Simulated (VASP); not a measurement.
# CsIrO3 (Pm-3m) in VASP: notebook, part 2 of 2

VASP 6.6.1. Earlier steps stand in the parts before.

**3. Single point, PBEsol**

File INCAR:

```
SYSTEM = CsIrO3
ALGO = Normal
EDIFF = 1E-6
ENCUT = 520
GGA = PS
ISIF = 2
ISMEAR = 0
LASPH = .TRUE.
LCHARG = .FALSE.
LREAL = .FALSE.
LWAVE = .FALSE.
NBANDS = 26
NELM = 100
PREC = Accurate
SIGMA = 0.1
```

File KPOINTS:

```
k-points
0
G
  6 6 6
  0 0 0
```

File POSCAR:

```
CsIrO3
1.0
    4.0936770000      0.0000000000      0.0000000000
    0.0000000000      4.0936770000      0.0000000000
    0.0000000000      0.0000000000      4.0936770000
Cs Ir O
1 1 3
Direct
    0.0000000000      0.0000000000      0.0000000000
    0.5000000000      0.5000000000      0.5000000000
    0.5000000000      0.5000000000      0.0000000000
    0.5000000000      0.0000000000      0.5000000000
    0.0000000000      0.5000000000      0.5000000000
```

Potentials or basis: VASP PAW PBE potentials, release 64 (Cs_sv, Ir, O).

The run is started by

```bash
$ cat potpaw_PBE.64/Cs_sv/POTCAR potpaw_PBE.64/Ir/POTCAR potpaw_PBE.64/O/POTCAR > POTCAR
$ mpirun -np 1 vasp_std > vasp.out
```

OUTCAR:

```text
SYSTEM = CsIrO3
   EDIFF = 1E-6
   ENCUT = 520
   GGA = PS
   ISIF = 2
   ISMEAR = 0
   LASPH = .TRUE.
   LREAL = .FALSE.
   NELM = 100
   PREC = Accurate

 ion  position               nearest neighbor table
   1  0.000  0.000  0.000-
   2  0.500  0.500  0.500-   3 2.05   4 2.05   5 2.05   3 2.05   4 2.05   5 2.05
   3  0.500  0.500  0.000-   2 2.05   2 2.05
   4  0.500  0.000  0.500-   2 2.05   2 2.05
   5  0.000  0.500  0.500-   2 2.05   2 2.05

  LATTYP: Found a simple cubic cell.
 ALAT       =     4.0936770000

  Lattice vectors:

 A1 = (   4.0936770000,   0.0000000000,   0.0000000000)
 A2 = (   0.0000000000,   4.0936770000,   0.0000000000)
 A3 = (   0.0000000000,   0.0000000000,   4.0936770000)

Analysis of symmetry for initial positions (statically):
=====================================================================
 Subroutine PRICEL returns:
 Original cell was already a primitive cell.

 Routine SETGRP: Setting up the symmetry group for a
 simple cubic supercell.

 Subroutine GETGRP returns: Found 48 space group operations
 (whereof 48 operations were pure point group operations)
 out of a pool of 48 trial point group operations.

The static configuration has the point symmetry O_h .

Analysis of symmetry for dynamics (positions and initial velocities):
=====================================================================
 Subroutine PRICEL returns:
 Original cell was already a primitive cell.

 Routine SETGRP: Setting up the symmetry group for a
 simple cubic supercell.

 Subroutine GETGRP returns: Found 48 space group operations
 (whereof 48 operations were pure point group operations)
 out of a pool of 48 trial point group operations.

The dynamic configuration has the point symmetry O_h .

 Subroutine INISYM returns: Found 48 space group operations
 (whereof 48 operations are pure point group operations),
 and found     1 'primitive' translations

----------------------------------------------------------------------------------------

                                     Primitive cell

  volume of cell :      68.6026

  direct lattice vectors                    reciprocal lattice vectors
     4.093677000  0.000000000  0.000000000     0.244279165  0.000000000  0.000000000
     0.000000000  4.093677000  0.000000000     0.000000000  0.244279165  0.000000000
     0.000000000  0.000000000  4.093677000     0.000000000  0.000000000  0.244279165

  length of vectors
     4.093677000  4.093677000  4.093677000     0.244279165  0.244279165  0.244279165

  position of ions in fractional coordinates (direct lattice)
     0.000000000  0.000000000  0.000000000
     0.500000000  0.500000000  0.500000000
     0.500000000  0.500000000  0.000000000
     0.500000000  0.000000000  0.500000000
     0.000000000  0.500000000  0.500000000

  ion indices of the primitive-cell ions
   primitive index   ion index
                 1           1
                 2           2
                 3           3
                 4           4
                 5           5

----------------------------------------------------------------------------------------

 KPOINTS: k-points

Automatic generation of k-mesh.
 Grid dimensions read from file:
 generate k-points for:    6    6    6

 Generating k-lattice:

  Cartesian coordinates                     Fractional coordinates (reciprocal lattice)
     0.040713194  0.000000000  0.000000000     0.166666667  0.000000000  0.000000000
     0.000000000  0.040713194  0.000000000     0.000000000  0.166666667  0.000000000
     0.000000000  0.000000000  0.040713194     0.000000000  0.000000000  0.166666667

  Length of vectors
     0.040713194  0.040713194  0.040713194

  Shift w.r.t. Gamma in fractional coordinates (k-lattice)
     0.000000000  0.000000000  0.000000000

 Subroutine IBZKPT returns following result:
 ===========================================

 Found     20 irreducible k-points:

 Following reciprocal coordinates:
            Coordinates               Weight
  0.000000  0.000000  0.000000      1.000000
  0.166667  0.000000  0.000000      6.000000
  0.333333  0.000000  0.000000      6.000000
  0.500000  0.000000  0.000000      3.000000
  0.166667  0.166667  0.000000     12.000000
  0.333333  0.166667  0.000000     24.000000
[... 12 lines left out ...]
  0.500000  0.500000  0.333333      6.000000
  0.500000  0.500000  0.500000      1.000000
   k-points           NKPTS =     20   k-points in BZ     NKDIM =     20   number of bands    NBANDS=     26
   number of dos      NEDOS =    301   number of ions     NIONS =      5
   total plane-waves  NPLWV =  27000
   dimension x,y,z NGX =    30 NGY =   30 NGZ =   30
   dimension x,y,z NGXF=    60 NGYF=   60 NGZF=   60
   ions per type =               1   1   3
   NGX,Y,Z   is equivalent  to a cutoff of  12.18, 12.18, 12.18 a.u.
   NGXF,Y,Z  is equivalent  to a cutoff of  24.37, 24.37, 24.37 a.u.
 SYSTEM =  CsIrO3
   PREC   = accura    normal or accurate (medium, high low for compatibility)
   ISTART =      0    job   : 0-new  1-cont  2-samecut
   ICHARG =      2    charge: 1-file 2-atom 10-const
   ISPIN  =      1    spin polarized calculation?
   LNONCOLLINEAR =      F non collinear calculations
   LSORBIT =      F    spin-orbit coupling
   LASPH  =      T    aspherical Exc in radial PAW
   ENCUT  =  520.0 eV  38.22 Ry    6.18 a.u.   7.61  7.61  7.61*2*pi/ulx,y,z
   NELM   =    100;   NELMIN=  2; NELMDL= -5     # of ELM steps
   EDIFF  = 0.1E-05   stopping-criterion for ELM
   LREAL  =      F    real-space projection
   EDIFFG = 0.1E-04   stopping-criterion for IOM
   NSW    =      0    number of steps for IOM
   IBRION =     -1    ionic relax: 0-MD 1-quasi-New 2-CG
   NFREE  =      0    steps in history (QN), initial steepest desc. (CG)
   ISIF   =      2    stress and relaxation
   ISYM   =      2    0-nonsym 1-usesym 2-fastsym
   POTIM  = 0.5000    time-step for ionic-motion
   TEBEG  =    0.0;   TEEND  =   0.0 temperature during run
   PSTRESS=    0.0 pullay stress
   NELECT =      36.0000    total number of electrons
   NUPDOWN=      -1.0000    fix difference up-down
   EMIN   =  10.00;   EMAX   =-10.00  energy-range for DOS
   EFERMI =   0.00;   METHOD = LEGACY
   ISMEAR =     0;   SIGMA  =   0.10  broadening in eV -4-tet -1-fermi 0-gaus
   EFERMI_NEDOS =   21; number of points for ismear=-14 and -15
   IALGO  =     38    algorithm
   IMIX   =      4    mixing-type and parameters
     AMIX     =   0.40;   BMIX     =  1.00
     AMIX_MAG =   1.60;   BMIX_MAG =  1.00
  volume/ion in A,a.u.               =      13.72        92.59
  Fermi-wavevector in a.u.,A,eV,Ry     =   1.320471  2.495328 23.723700  1.743643
  Thomas-Fermi vector in A             =   2.450294
   LORBIT       =      0    0 simple, 1 ext, 2 COOP (PROOUT), +10 PAW based schemes
   GGA     = PS    functional components
   LHFCALC =     F    Hartree Fock is set to
   AEXX    =    0.0000 exact exchange contribution
   IVDW    =     0    specifies the selected vdW correction
   LEPSILON=     F    determine dielectric tensor
   LRPA    =     F    only Hartree local field effects (RPA)
 non-spin polarized calculation
 Gauss-broadening in eV      SIGMA  =   0.10
  energy-cutoff  :      520.00
  volume of cell :       68.60
 maximum number of plane-waves:      1865
   NGX = 15   NGY = 15   NGZ = 15

 number of electron      35.9999982 magnetization

 Free energy of the ion-electron system (eV)
  ---------------------------------------------------
  ext. energy  EPLUGINS =         0.00000000
  ---------------------------------------------------
  free energy    TOTEN  =       -30.00161130 eV

  energy without entropy =      -29.97034065  energy(sigma->0) =      -29.98597597

 E-fermi :   3.8075     XC(G=0): -11.6031

 val. band max:        3.7796558510   @ k =   0.5000   0.5000   0.0000
 cond. band min:       3.8099120392   @ k =   0.5000   0.3333   0.0000
 fundamental gap:      0.0302561882
 Fermi energy:         3.8075299850

 k-point     1 :       0.0000    0.0000    0.0000
  band No.  band energies     occupation
      1     -16.3023      2.00000
      2     -14.0180      2.00000
      3     -14.0180      2.00000
      4     -13.7475      2.00000
      5      -3.0171      2.00000
      6      -3.0171      2.00000
[... 569 lines left out ...]
     25      15.1026      0.00000
     26      16.0236      0.00000

------------------------ aborting loop because EDIFF is reached ----------------------------------------

  FORCE on cell =-STRESS in cart. coord.  units (eV):
  Direction    XX          YY          ZZ          XY          YZ          ZX
  --------------------------------------------------------------------------------------
  -------------------------------------------------------------------------------------
  Total       -3.1083028     -3.1083028     -3.1083028      0.0000000     -0.0000000      0.0000000
  in kB      -72.5927388    -72.5927388    -72.5927388      0.0000000     -0.0000000      0.0000000
  external PRESSURE =     -72.5927388 kB  Pullay stress =       0.0000000 kB

 VOLUME and BASIS-vectors are now :
 -----------------------------------------------------------------------------
  energy-cutoff  :      520.00
  volume of cell :       68.60
      direct lattice vectors                 reciprocal lattice vectors
     4.093677000  0.000000000  0.000000000     0.244279165  0.000000000  0.000000000
     0.000000000  4.093677000  0.000000000     0.000000000  0.244279165  0.000000000
     0.000000000  0.000000000  4.093677000     0.000000000  0.000000000  0.244279165

 POSITION                                       TOTAL-FORCE (eV/Angst)
 -----------------------------------------------------------------------------------
      0.00000      0.00000      0.00000         0.000000      0.000000      0.000000
      2.04684      2.04684      2.04684         0.000000      0.000000      0.000000
      2.04684      2.04684      0.00000         0.000000      0.000000      0.000000
      2.04684      0.00000      2.04684         0.000000      0.000000      0.000000
      0.00000      2.04684      2.04684         0.000000      0.000000      0.000000
 -----------------------------------------------------------------------------------
    total drift:                                0.000000      0.000000     -0.000000

  FREE ENERGIE OF THE ION-ELECTRON SYSTEM (eV)
  ---------------------------------------------------
  free  energy   TOTEN  =       -30.0016112952 eV

  energy  without entropy=      -29.9703406531  energy(sigma->0) =      -29.98597597
```

stdout:

```text
POSCAR found type information on POSCAR CsIrO
 POSCAR found :  3 types and       5 ions
 scaLAPACK will be used
 -----------------------------------------------------------------------------
|                                                                             |
|                                                                             |
|     You enforced a specific xc type in the INCAR file but a different       |
|     I HOPE YOU KNOW WHAT YOU ARE DOING!                                     |
|                                                                             |
 -----------------------------------------------------------------------------

 LDA part: xc-table for (Slater+PW92), standard interpolation
 POSCAR, INCAR and KPOINTS ok, starting setup
 FFT: planning ... GRIDC
 FFT: planning ... GRID_SOFT
 FFT: planning ... GRID
 WAVECAR not read
 entering main loop
```

Wall time 52 s (1 thread of Intel Xeon 8259CL, shared host); peak memory 0.19 GiB.

What came out:

- Free energy: -30.0016 eV
- Pressure: -7.3 GPa
- Band gap on the k mesh: zero (bands 18 and 19 overlap by 2.19 eV)

Caveat: the cell stands under tension; the PAW data sets were made with another functional, which shifts forces and pressure a little; spin-orbit coupling is left out, which moves the levels of the heavy elements.
